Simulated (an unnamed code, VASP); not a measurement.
# CaS (Oldhamite) in two plane-wave programs

One calculation is typed for both programs; each brings its own data sets. How far apart do they land? The cell is taken from a series of runs on this material, whose earlier steps may have relaxed, scaled, displaced or heated it; both programs get it as it stands.

Calculated with the unnamed code; plane waves, with VASP 6.6.1 beside it; PBEsol with D3(BJ).

**1. Set-up**

The structure is cubic, space group Fm-3m (No. 225). Conventional cell: a = 5.690 Å, b = 5.690 Å, c = 5.690 Å, α = 90.00°, β = 90.00°, γ = 90.00°. Ca has 6 S at 2.85 Å nearest. Nearest to S lie 6 Ca at 2.85 Å. Farther neighbours and most contacts between anions are not listed.

**2. The unnamed code: relaxation of cell and atoms, PBEsol with D3(BJ)**

The unnamed code runs on its default PAW (the set named soft_2) files.

The relaxed volume is the usual yardstick between codes: in a stiff, nearly cubic crystal its relative difference is about their pressure difference at one cell divided by the bulk modulus.

input.yaml

```yaml
crystal:
  lattice:
    - [0.0, 2.84515, 2.84515]
    - [2.84515, 0.0, 2.84515]
    - [2.84515, 2.84515, 0.0]
  atoms:
    - { symbol: Ca, position: [0.0, 0.0, 0.0] }
    - { symbol: S, position: [0.5, 0.5, 0.5] }
kpoints:
  mp_grid: { grid: [8, 8, 8] }
hamiltonian:
  xc: pbesol
  dispersion: d3bj
scf:
  occupations: { method: gaussian, width: 0.02 }
output:
  forces: true
  stress: true
  eigenvalues: true
relax:
  adjacent_minimum: "off"
  f_tol: 0.005
  max_steps: 60
  cell: { stress_tol: 0.03 }
```

The run is started by

```console
> dft run input.yaml --threads 4 --pin off --max-ram 8192MiB --backend cpu --events-out ev --progress --plain --runs-dir out
```

Numbers of over 12 decimals in the logs are rounded to 6 here.

What it wrote:

```text
Engine: dft, x86_64-unknown-linux-gnu
Pseudopotentials: kind: paw
Pseudopotential: Ca, paw, valence charge 10, recommended cutoff 420 eV (normal), Ca.paw
Pseudopotential: S, paw, valence charge 6, recommended cutoff 420 eV (normal), S.paw
Functional definition: PBEsol
  exchange = pbesol_x
  correlation = pbesol_c
Crystal: 2 atoms, lattice volume = 46.062 Å³
Basis set: ecut = 420 eV, 893 PW (Γ), exchange–correlation on 54×54×54 points (8 copies of the dense FFT grid, shifted against one another)
Bands: 12, of which v1, the nominal top of the filled ones, is band 8 counted from 1 (7 counted from 0)
Symmetry: 48 space group operations
Space group: Fm-3m (ITA 225), of the structure as read, at distance tolerance 3.6e-5 Å
k-points: 29 of 512
Non-local potential: Ca, projectors of the file, l = 0: 3, l = 1: 2, l = 2: 2
Non-local potential: S, projectors of the file, l = 0: 2, l = 1: 2, l = 2: 2
PAW form: soft (Blöchl's): semilocal exchange-correlation on the pseudo side does not see the compensation charge
PAW frozen core: Ca, regenerated for the run's functional, and the local potential with it (the file was generated under x = pbe(κ = 0.804, μ = 0.219515), c = pbe(β = 0.066725))
PAW frozen core: S, regenerated for the run's functional, and the local potential with it (the file was generated under x = pbe(κ = 0.804, μ = 0.219515), c = pbe(β = 0.066725))
PAW one-centre angular grid: Ca, 110 points (default); XC on 64 Gauss nodes
PAW one-centre angular grid: S, 110 points (default); XC on 64 Gauss nodes
Initial density: superposition of atomic densities (neutral atoms: chi_scale 0, normalization atom), corrected by the library's trained network
Initial wavefunctions: pseudopotential atomic-orbital guess
Functional: x = pbesol(κ = 0.804, μ = 0.123457), c = pbesol(β = 0.046)
SCF iter   1: F=—  HF=-2683.677211 eV  |F-HF|=—  |Δ(HF+E_count)|=         —  Δρ=4.15e-3  dr2=1.29e-2  ethr=1.77e-3  ⟨swp⟩=7.5  Hψ=2484  notcnv=0
preconditioner: auto → none  [insulator: Δε(μ)=2.146 eV  Ē_g=16.186 eV  σ=0.020 eV  W_gap=1.00  n_scr=14 (ndim 8)  ℏωp=20.5 eV  f_vac=0.000  D(μ)=0.00/eV (n_scr^D=0)  ε∞_Penn≈2.6]
SCF iter   2: F=—  HF=-2683.672845 eV  |F-HF|=—  |Δ(HF+E_count)|=   4.37e-3  Δρ=1.20e-3  dr2=4.41e-4  ethr=8.04e-5  ⟨swp⟩=2.0  Hψ=789  notcnv=0
SCF iter   3: F=—  HF=-2683.672789 eV  |F-HF|=—  |Δ(HF+E_count)|=   5.54e-5  Δρ=4.98e-4  dr2=8.72e-5  ethr=2.76e-6  ⟨swp⟩=2.0  Hψ=658  notcnv=0
SCF iter   4: F=—  HF=-2683.672816 eV  |F-HF|=—  |Δ(HF+E_count)|=   2.65e-5  Δρ=1.39e-4  dr2=4.43e-6  ethr=5.45e-7  ⟨swp⟩=2.0  Hψ=428  notcnv=0
iter 5 did not close the SCF: its close was put off for the readings that it lacked (scf_convergence_deferred on its scf_iter line)
SCF iter   5: F=-2683.672817 eV  HF=-2683.672817 eV  |F-HF|=3.01e-8  |Δ(HF+E_count)|=   1.17e-6  Δρ=9.98e-6  dr2=5.30e-8  ethr=2.77e-8  ⟨swp⟩=2.0  Hψ=456  notcnv=0
SCF iter   6: F=-2683.672817 eV  HF=-2683.672817 eV  |F-HF|=4.29e-10  |Δ(HF+E_count)|=   2.48e-9  Δρ=2.06e-6  dr2=1.43e-9  ethr=3.32e-10  ⟨swp⟩=2.2  Hψ=1233  notcnv=0
the search or the solves at the SCF's close seem to have found levels that the self-consistency loop had missed (the run counts 1). By its estimate they hold under 1e-12 electrons; where the run keeps them, the occupations were computed again with them
SCF 1 converged in 6 iterations: F = -2683.672817 eV  dr2 = 1.43e-9
  greatest PAW one-centre occupation: 0.995 electrons in one spin orbital (limit 2), on the Ca atom at site 0 (counted from 0), in its partial waves of l = 0
relax step   1: F+E_penalty+E_count = -2683.67281709 eV  Δ(F+E_penalty+E_count) = +0.000e0 eV  max|allowed force component| = 5.818e-30 eV/Å  Δτ_max = 0.0000 Å  P = -4.008 GPa  Ω = 46.062 Å³  (6 SCF iters, dr2 threshold 1.00e-7 eV, accepted)
[...]
relax step   2: F+E_penalty+E_count = -2683.70034019 eV  Δ(F+E_penalty+E_count) = -2.752e-2 eV  max|allowed force component| = 6.048e-30 eV/Å  Δτ_max = 0.0000 Å  P = +2.761 GPa  Ω = 41.372 Å³  energy of the carried Pulay correction = +5.333e-5 eV  (5 SCF iters, dr2 threshold 2.00e-7 eV, accepted)
[...]
relax step   3: F+E_penalty+E_count = -2683.71357856 eV  Δ(F+E_penalty+E_count) = -1.324e-2 eV  max|allowed force component| = 1.578e-30 eV/Å  Δτ_max = 0.0000 Å  P = -0.282 GPa  Ω = 43.165 Å³  energy of the carried Pulay correction = +3.228e-5 eV  (5 SCF iters, dr2 threshold 2.00e-7 eV, accepted)
[...]
relax step   4: F+E_penalty+E_count = -2683.71374159 eV  Δ(F+E_penalty+E_count) = -1.630e-4 eV  max|allowed force component| = 1.504e-30 eV/Å  Δτ_max = 0.0000 Å  P = -0.016 GPa  Ω = 42.992 Å³  energy of the carried Pulay correction = +3.427e-5 eV  (4 SCF iters, dr2 threshold 1.99e-7 eV, accepted)
[...]
relax step   5: F+E_penalty+E_count = -2683.71371163 eV  Δ(F+E_penalty+E_count) = +2.997e-5 eV  max|allowed force component| = 3.287e-30 eV/Å  Δτ_max = 0.0000 Å  P = -0.016 GPa  Ω = 42.992 Å³  stress off target by 1.64e-2 GPa  SCF on the basis re-selected at this cell (its energy is not comparable with the rows above)  (7 SCF iters)
basis re-selected at this cell: Δ(F+E_penalty+E_count) = +2.997e-5 eV, ΔP = -0.000 GPa vs the last step (what re-selecting the basis moved, of the pressure what is left beyond the Pulay correction that the steps carried, after the strain that the cell walked since its last selection, with what the two solves' SCF thresholds leave and, on support functions, any second-order correction that the steps lacked; it is no m [...]
SCF converged after 7 iterations
Free energy (F): -2683.713712 eV
Harris-Foulkes:  -2683.713712 eV  (|F-HF|=5.46e-12)
Internal energy: -2683.713712 eV  (E = F + TS)
E sigma→0 (E₀):  -2683.713712 eV
Fermi energy:    7.682695 eV
--- Per-component energies (eV) ---
  E_band       = -122.074875
  E_kinetic    = 387.829043
  E_local      = -792.204596  (includes V_loc(G=0)·N_el)
  E_nonlocal   = 93.073689
  E_hartree    = 259.746395
  E_xc         = -233.961037
  E_vxc        = -260.366496  (∫ρ·V_xc dr)
  E_paw        = -1421.092549  (= ΣΔE_a)
  E_vpaw       = -69.899296  (= ΣTr[D̂ρ^β])
  E_aug_tail   = -0.000004  (compensation charges beyond the density's cutoff)
  E_ewald      = -976.612328
  E_disp       = -0.673069  (pairwise vdW)
  E_core_change = 0.180744  (= ΣΔE_core)
  E_smearing   = -0.000000  (= −TS)
  E_closure    = 0.000000  (closes the sum)
  Σ components = -2683.713712   (vs F -2683.713712, Δ=0.00e0)
--- Forces (eV/Å), atoms counted from 1 ---
  atom   1  Ca    -0.00000000     0.00000000    -0.00000000
  atom   2  S      0.00000000    -0.00000000    -0.00000000
  max |Σ_I F_I| component: 6.05e-30 eV/Å
--- Stress (GPa, compression-positive) ---
       -0.016445      -0.000000      -0.000000
       -0.000000      -0.016445      -0.000000
       -0.000000      -0.000000      -0.016445
  P = ⅓ Tr σ = -0.0164 GPa (-0.164 kbar)
--- Band table (eV; the first three rows and the last of 29) ---
  k-point 0: bands = [... 4 lower, -4.9152, 6.6561, 6.6561, 6.6561, 10.7095, 10.7095, 10.7095, 11.0901]
  k-point 1: bands = [... 4 lower, -4.7840, 5.9291, 6.3900, 6.3900, 10.7429, 10.9647, 10.9647, 11.8637]
  k-point 2: bands = [... 4 lower, -4.4503, 4.6506, 5.8796, 5.8796, 10.8760, 11.6105, 11.6105, 13.0104]
  k-point 28: bands = [... 4 lower, -4.0434, 4.6992, 4.6992, 4.9281, 11.4664, 11.4664, 12.7980, 13.3630]
--- Relaxed structure (4 steps of the walk, 4 accepted, 1 SCFs on fresh bases) ---
  F+E_penalty+E_count = -2683.71371163 eV   max|allowed force component| = 3.287e-30 eV/Å   (the final SCF, on the basis selected at the relaxed cell)
  cell:  # Å, volume = 42.9919 Å³
    - [0, 2.780475, 2.780475]
    - [2.780475, 0, 2.780475]
    - [2.780475, 2.780475, 0]
  atoms:
    - { symbol: Ca, position: [0, 0, 0] }
    - { symbol: S, position: [0.5, 0.5, 0.5] }
```

It took 1.5 s on 4 threads of Intel Xeon Platinum 8488C (Sapphire Rapids), shared host; peak memory 0.39 GiB.

The column dr2 measures how far the density is from self-consistency, as an energy; F and HF (Harris–Foulkes) agree once it is small.

**3. VASP: relaxation of cell and atoms, PBEsol with D3(BJ)**

The same cell, functional, mesh and smearing now go to VASP, with its own data sets.

Lines of VASP's logs that name or quote its potential files are left out.

INCAR

```
ALGO = Normal ; EDIFF = 1E-6
EDIFFG = -0.005 ; ENCUT = 600
GGA = PS ; IBRION = 2
ISIF = 3 ; ISMEAR = 0
IVDW = 12 ; LASPH = T
LCHARG = F ; LREAL = F
LWAVE = F ; NELM = 80
NSW = 80 ; PREC = Accurate
SIGMA = 0.02
```

POSCAR

```
CaS
1.0
    0.0000000000      2.8451500000      2.8451500000
    2.8451500000      0.0000000000      2.8451500000
    2.8451500000      2.8451500000      0.0000000000
Ca S
1 1
Direct
    0.0000000000      0.0000000000      0.0000000000
    0.5000000000      0.5000000000      0.5000000000
```

KPOINTS

```
k-points
0
Gamma
  8 8 8
```

Potentials, in the order of the species: Ca_sv and S (PBE family, release 64).

The run is started by

```console
> mpirun -np 1 vasp_std > vasp.out
```

What it wrote:

```text
[banner, memory and clock lines left out]
POSCAR found type information on POSCAR CaS
 POSCAR found :  2 types and       2 ions
|                                                                             |
|                                                                             |
|     You enforced a specific xc type in the INCAR file but a different       |
|     [... a line on the potential file left out ...]
|     I HOPE YOU KNOW WHAT YOU ARE DOING!                                     |
|                                                                             |

 LDA part: xc-table for (Slater+PW92), standard interpolation
 POSCAR, INCAR and KPOINTS ok, starting setup
 FFT: planning ... GRIDC
 FFT: planning ... GRID_SOFT
 FFT: planning ... GRID
 WAVECAR not read
 entering main loop
N       E                     dE             d eps       ncg     rms          rms(c)
DAV:   1     0.118818497633E+03    0.11882E+03   -0.84766E+03   696   0.139E+03
DAV:   2    -0.470513848462E+01   -0.12352E+03   -0.11802E+03   772   0.305E+02
DAV:   3    -0.108084943948E+02   -0.61034E+01   -0.60542E+01   928   0.635E+01
DAV:   4    -0.111388439681E+02   -0.33035E+00   -0.32989E+00  1196   0.133E+01
DAV:   5    -0.111419138269E+02   -0.30699E-02   -0.30695E-02   892   0.128E+00    0.485E+00
DAV:   6    -0.109228374276E+02    0.21908E+00   -0.52977E-01   856   0.390E+00    0.319E+00
DAV:   7    -0.109101347867E+02    0.12703E-01   -0.12371E-01  1108   0.235E+00    0.141E+00
DAV:   8    -0.109114676633E+02   -0.13329E-02   -0.15815E-02   840   0.119E+00    0.130E-01
DAV:   9    -0.109114077350E+02    0.59928E-04   -0.13828E-03   876   0.322E-01    0.913E-02
DAV:  10    -0.109115538711E+02   -0.14614E-03   -0.31910E-04  1064   0.152E-01    0.218E-02
DAV:  11    -0.109115590076E+02   -0.51365E-05   -0.73308E-05   920   0.930E-02    0.140E-02
DAV:  12    -0.109115585332E+02    0.47436E-06   -0.59162E-06   908   0.191E-02
   1 F= -.11538064E+02 E0= -.11538064E+02  d E =-.115381E+02
       N       E                     dE             d eps       ncg     rms          rms(c)
DAV:   1    -0.114651367063E+02   -0.55358E+00   -0.15827E+01   764   0.426E+01    0.540E+00
DAV:   2    -0.110062510671E+02    0.45889E+00   -0.11001E+00   764   0.115E+01    0.220E+00
DAV:   3    -0.108816363457E+02    0.12461E+00   -0.54118E-01  1216   0.680E+00    0.108E+00
DAV:   4    -0.108874163432E+02   -0.57800E-02   -0.11765E-02   896   0.125E+00    0.565E-01
DAV:   5    -0.108919745995E+02   -0.45583E-02   -0.18030E-02  1116   0.484E-01    0.115E-01
DAV:   6    -0.108918677511E+02    0.10685E-03   -0.21240E-04   820   0.132E-01    0.801E-02
DAV:   7    -0.108917754709E+02    0.92280E-04   -0.28615E-04  1108   0.107E-01    0.269E-02
DAV:   8    -0.108917705006E+02    0.49703E-05   -0.12381E-05  1008   0.355E-02    0.662E-03
DAV:   9    -0.108917700796E+02    0.42101E-06   -0.89073E-07   612   0.113E-02
   2 F= -.11572301E+02 E0= -.11572301E+02  d E =-.342370E-01
       N       E                     dE             d eps       ncg     rms          rms(c)
DAV:   1    -0.109224564818E+02   -0.30686E-01   -0.54062E-01   748   0.822E+00    0.890E-01
DAV:   2    -0.109085421638E+02    0.13914E-01   -0.40113E-02   840   0.204E+00    0.425E-01
DAV:   3    -0.109038697225E+02    0.46724E-02   -0.20539E-02  1180   0.135E+00    0.166E-01
DAV:   4    -0.109040136251E+02   -0.14390E-03   -0.50101E-04   860   0.274E-01    0.101E-01
DAV:   5    -0.109041590069E+02   -0.14538E-03   -0.61397E-04  1128   0.105E-01    0.206E-02
DAV:   6    -0.109041579677E+02    0.10392E-05   -0.17892E-05  1212   0.314E-02    0.867E-03
DAV:   7    -0.109041568259E+02    0.11418E-05   -0.39073E-06  1092   0.103E-02    0.279E-03
DAV:   8    -0.109041564354E+02    0.39044E-06   -0.13302E-07   500   0.369E-03
   3 F= -.11574321E+02 E0= -.11574321E+02  d E =-.362567E-01
[... lines that VASP prints between these steps are left out, but for these:]
 reached required accuracy - stopping structural energy minimisation
```

Parts of OUTCAR (step 3):

```text
 ion  position               nearest neighbor table
   1  0.000  0.000  0.000-   2 2.85   2 2.85   2 2.85   2 2.85   2 2.85   2 2.85
   2  0.500  0.500  0.500-   1 2.85   1 2.85   1 2.85   1 2.85   1 2.85   1 2.85

----------------------------------------------------------------------------------------

  volume of cell :      46.0623

  direct lattice vectors                    reciprocal lattice vectors
     0.000000000  2.845150000  2.845150000    -0.175737659  0.175737659  0.175737659
     2.845150000  0.000000000  2.845150000     0.175737659 -0.175737659  0.175737659
     2.845150000  2.845150000  0.000000000     0.175737659  0.175737659 -0.175737659

 Following reciprocal coordinates:
            Coordinates               Weight
  0.000000  0.000000  0.000000      1.000000
  0.125000  0.000000  0.000000      8.000000
  0.250000  0.000000  0.000000      8.000000
  0.375000  0.000000  0.000000      8.000000
  0.500000  0.000000  0.000000      4.000000
  0.125000  0.125000  0.000000      6.000000
  0.250000  0.125000  0.000000     24.000000
  0.375000  0.125000  0.000000     24.000000
  0.500000  0.125000  0.000000     24.000000
 -0.375000  0.125000  0.000000     24.000000
 -0.250000  0.125000  0.000000     24.000000
 -0.125000  0.125000  0.000000     12.000000
  0.250000  0.250000  0.000000      6.000000
  0.375000  0.250000  0.000000     24.000000
  0.500000  0.250000  0.000000     24.000000
 -0.375000  0.250000  0.000000     24.000000
 -0.250000  0.250000  0.000000     12.000000
  0.375000  0.375000  0.000000      6.000000
[...]
2     -16.9128      2.00000
      3     -16.7300      2.00000
      4     -16.7200      2.00000
      5      -7.4663      2.00000
      6      -0.0383      2.00000
      7       1.6840      2.00000
      8       1.8836      2.00000
      9       7.9728      0.00000
     10       9.3285      0.00000
     11       9.5982      0.00000
     12       9.7685      0.00000

 k-point    10 :      -0.3750    0.1250    0.0000
  band No.  band energies     occupation
      1     -35.6068      2.00000
      2     -16.9030      2.00000
      3     -16.7355      2.00000
      4     -16.7129      2.00000
      5      -7.5067      2.00000
      6       0.0548      2.00000
      7       1.7684      2.00000
      8       1.8595      2.00000
      9       8.1135      0.00000
     10       9.0257      0.00000
     11       9.3368      0.00000
     12       9.9520      0.00000

 k-point    11 :      -0.2500    0.1250    0.0000
  band No.  band energies     occupation
      1     -35.6116      2.00000
      2     -16.8446      2.00000
      3     -16.7309      2.00000
      4     -16.7034      2.00000
      5      -7.7779      2.00000
      6       0.7111      2.00000
      7       2.0924      2.00000
      8       2.1371      2.00000
      9       7.6200      0.00000
     10       8.1969      0.00000
     11       8.9400      0.00000
     12       9.0700      0.00000

 k-point    12 :      -0.1250    0.1250    0.0000
  band No.  band energies     occupation
      1     -35.6176      2.00000
      2     -16.7731      2.00000
      3     -16.7156      2.00000
      4     -16.6972      2.00000
      5      -8.0970      2.00000
      6       1.6513      2.00000
      7       2.5037      2.00000
      8       2.6414      2.00000
      9       7.3763      0.00000
     10       7.6090      0.00000
     11       8.0772      0.00000
     12       8.1837      0.00000

 [... further k-points ...]

------------------------ aborting loop because EDIFF is reached ----------------------------------------

 Edisp (eV)   -0.67016

 E8    (eV) :    -0.4472

  FORCE on cell =-STRESS in cart. coord.  units (eV):
  Direction    XX          YY          ZZ          XY          YZ          ZX
  --------------------------------------------------------------------------------------
  augment     8.81440     8.81440     8.81440    -0.00000    -0.00000    -0.00000
  -------------------------------------------------------------------------------------
  Total       0.00224     0.00224     0.00224     0.00000     0.00000     0.00000
  in kB       0.08330     0.08330     0.08330     0.00000     0.00000     0.00000
  external pressure =        0.08 kB  Pullay stress =        0.00 kB

 VOLUME and BASIS-vectors are now :
 -----------------------------------------------------------------------------
  energy-cutoff  :      600.00
  volume of cell :       43.16
      direct lattice vectors                 reciprocal lattice vectors
     0.000000000  2.784083182  2.784083182    -0.179592335  0.179592335  0.179592335
     2.784083182  0.000000000  2.784083182     0.179592335 -0.179592335  0.179592335
     2.784083182  2.784083182 -0.000000000     0.179592335  0.179592335 -0.179592335

 POSITION                                       TOTAL-FORCE (eV/Angst)
 -----------------------------------------------------------------------------------
      0.00000      0.00000      0.00000         0.000000     -0.000000      0.000000
      2.78408      2.78408      2.78408        -0.000000      0.000000     -0.000000
 -----------------------------------------------------------------------------------
    total drift:                                0.000000     -0.000000     -0.000000

  FREE ENERGIE OF THE ION-ELECTRON SYSTEM (eV)
  ---------------------------------------------------
  free  energy   TOTEN  =       -11.5743212013 eV

  energy  without entropy=      -11.5743212013  energy(sigma->0) =      -11.57432120

 reached required accuracy - stopping structural energy minimisation

[... 12 further parts left out ...]
```

CONTCAR:

```
CaS
   1.00000000000000
     0.0000000000000000    2.7840831816160305    2.7840831816160305
     2.7840831816160305    0.0000000000000000    2.7840831816160305
     2.7840831816160305    2.7840831816160305   -0.0000000000000000
  Ca              S
     1     1
Direct
     0.0000000000000000    0.0000000000000000    0.0000000000000000
     0.5000000000000000    0.5000000000000000    0.5000000000000000
```

**4. Side by side**

Known differences besides the potentials themselves: the cutoff is 420 eV in the unnamed code and 600 eV in VASP; the unnamed code makes its cores anew for this functional, VASP keeps those of its PBE data sets; the unnamed code adds a Pulay correction to the stress that steers its cell, VASP none. Total energies have different zeros and are not compared.

The two programs side by side:

```
                                         quantity  unnamed  VASP  difference
                                      volume (Å³)   42.99  43.16     -0.39 %
edge a after relaxation, in the typed setting (Å)   3.932  3.937     -0.13 %
```

**5. Summary of results**

```json
{
 "difference in volume (relaxation of cell and atoms, PBEsol with D3(BJ))": "-0.39 %"
}
```

The difference in volume is -0.39 % (relaxation of cell and atoms, PBEsol with D3(BJ)), within the 1.2 % picked in this series as the mark of a large difference, as far as the stopping tolerances let one tell. How closely two codes agree says nothing of how well the functional describes the real material.

[Lines on the potential files, build, host, timing and source positions are cut from VASP's logs without a mark.]

[Logs are printed without paths, hosts, clocks, repeated set-up lines and the standing remarks that a program may print on its own settings, such as how far it seeks lower states.]

[Hosts, paths, dates, database ids (printed as entryN), source tags and the programs' standing remarks are cut or masked in the printed files.]

[VASP runs that did not converge can be left out without a line of their own.]
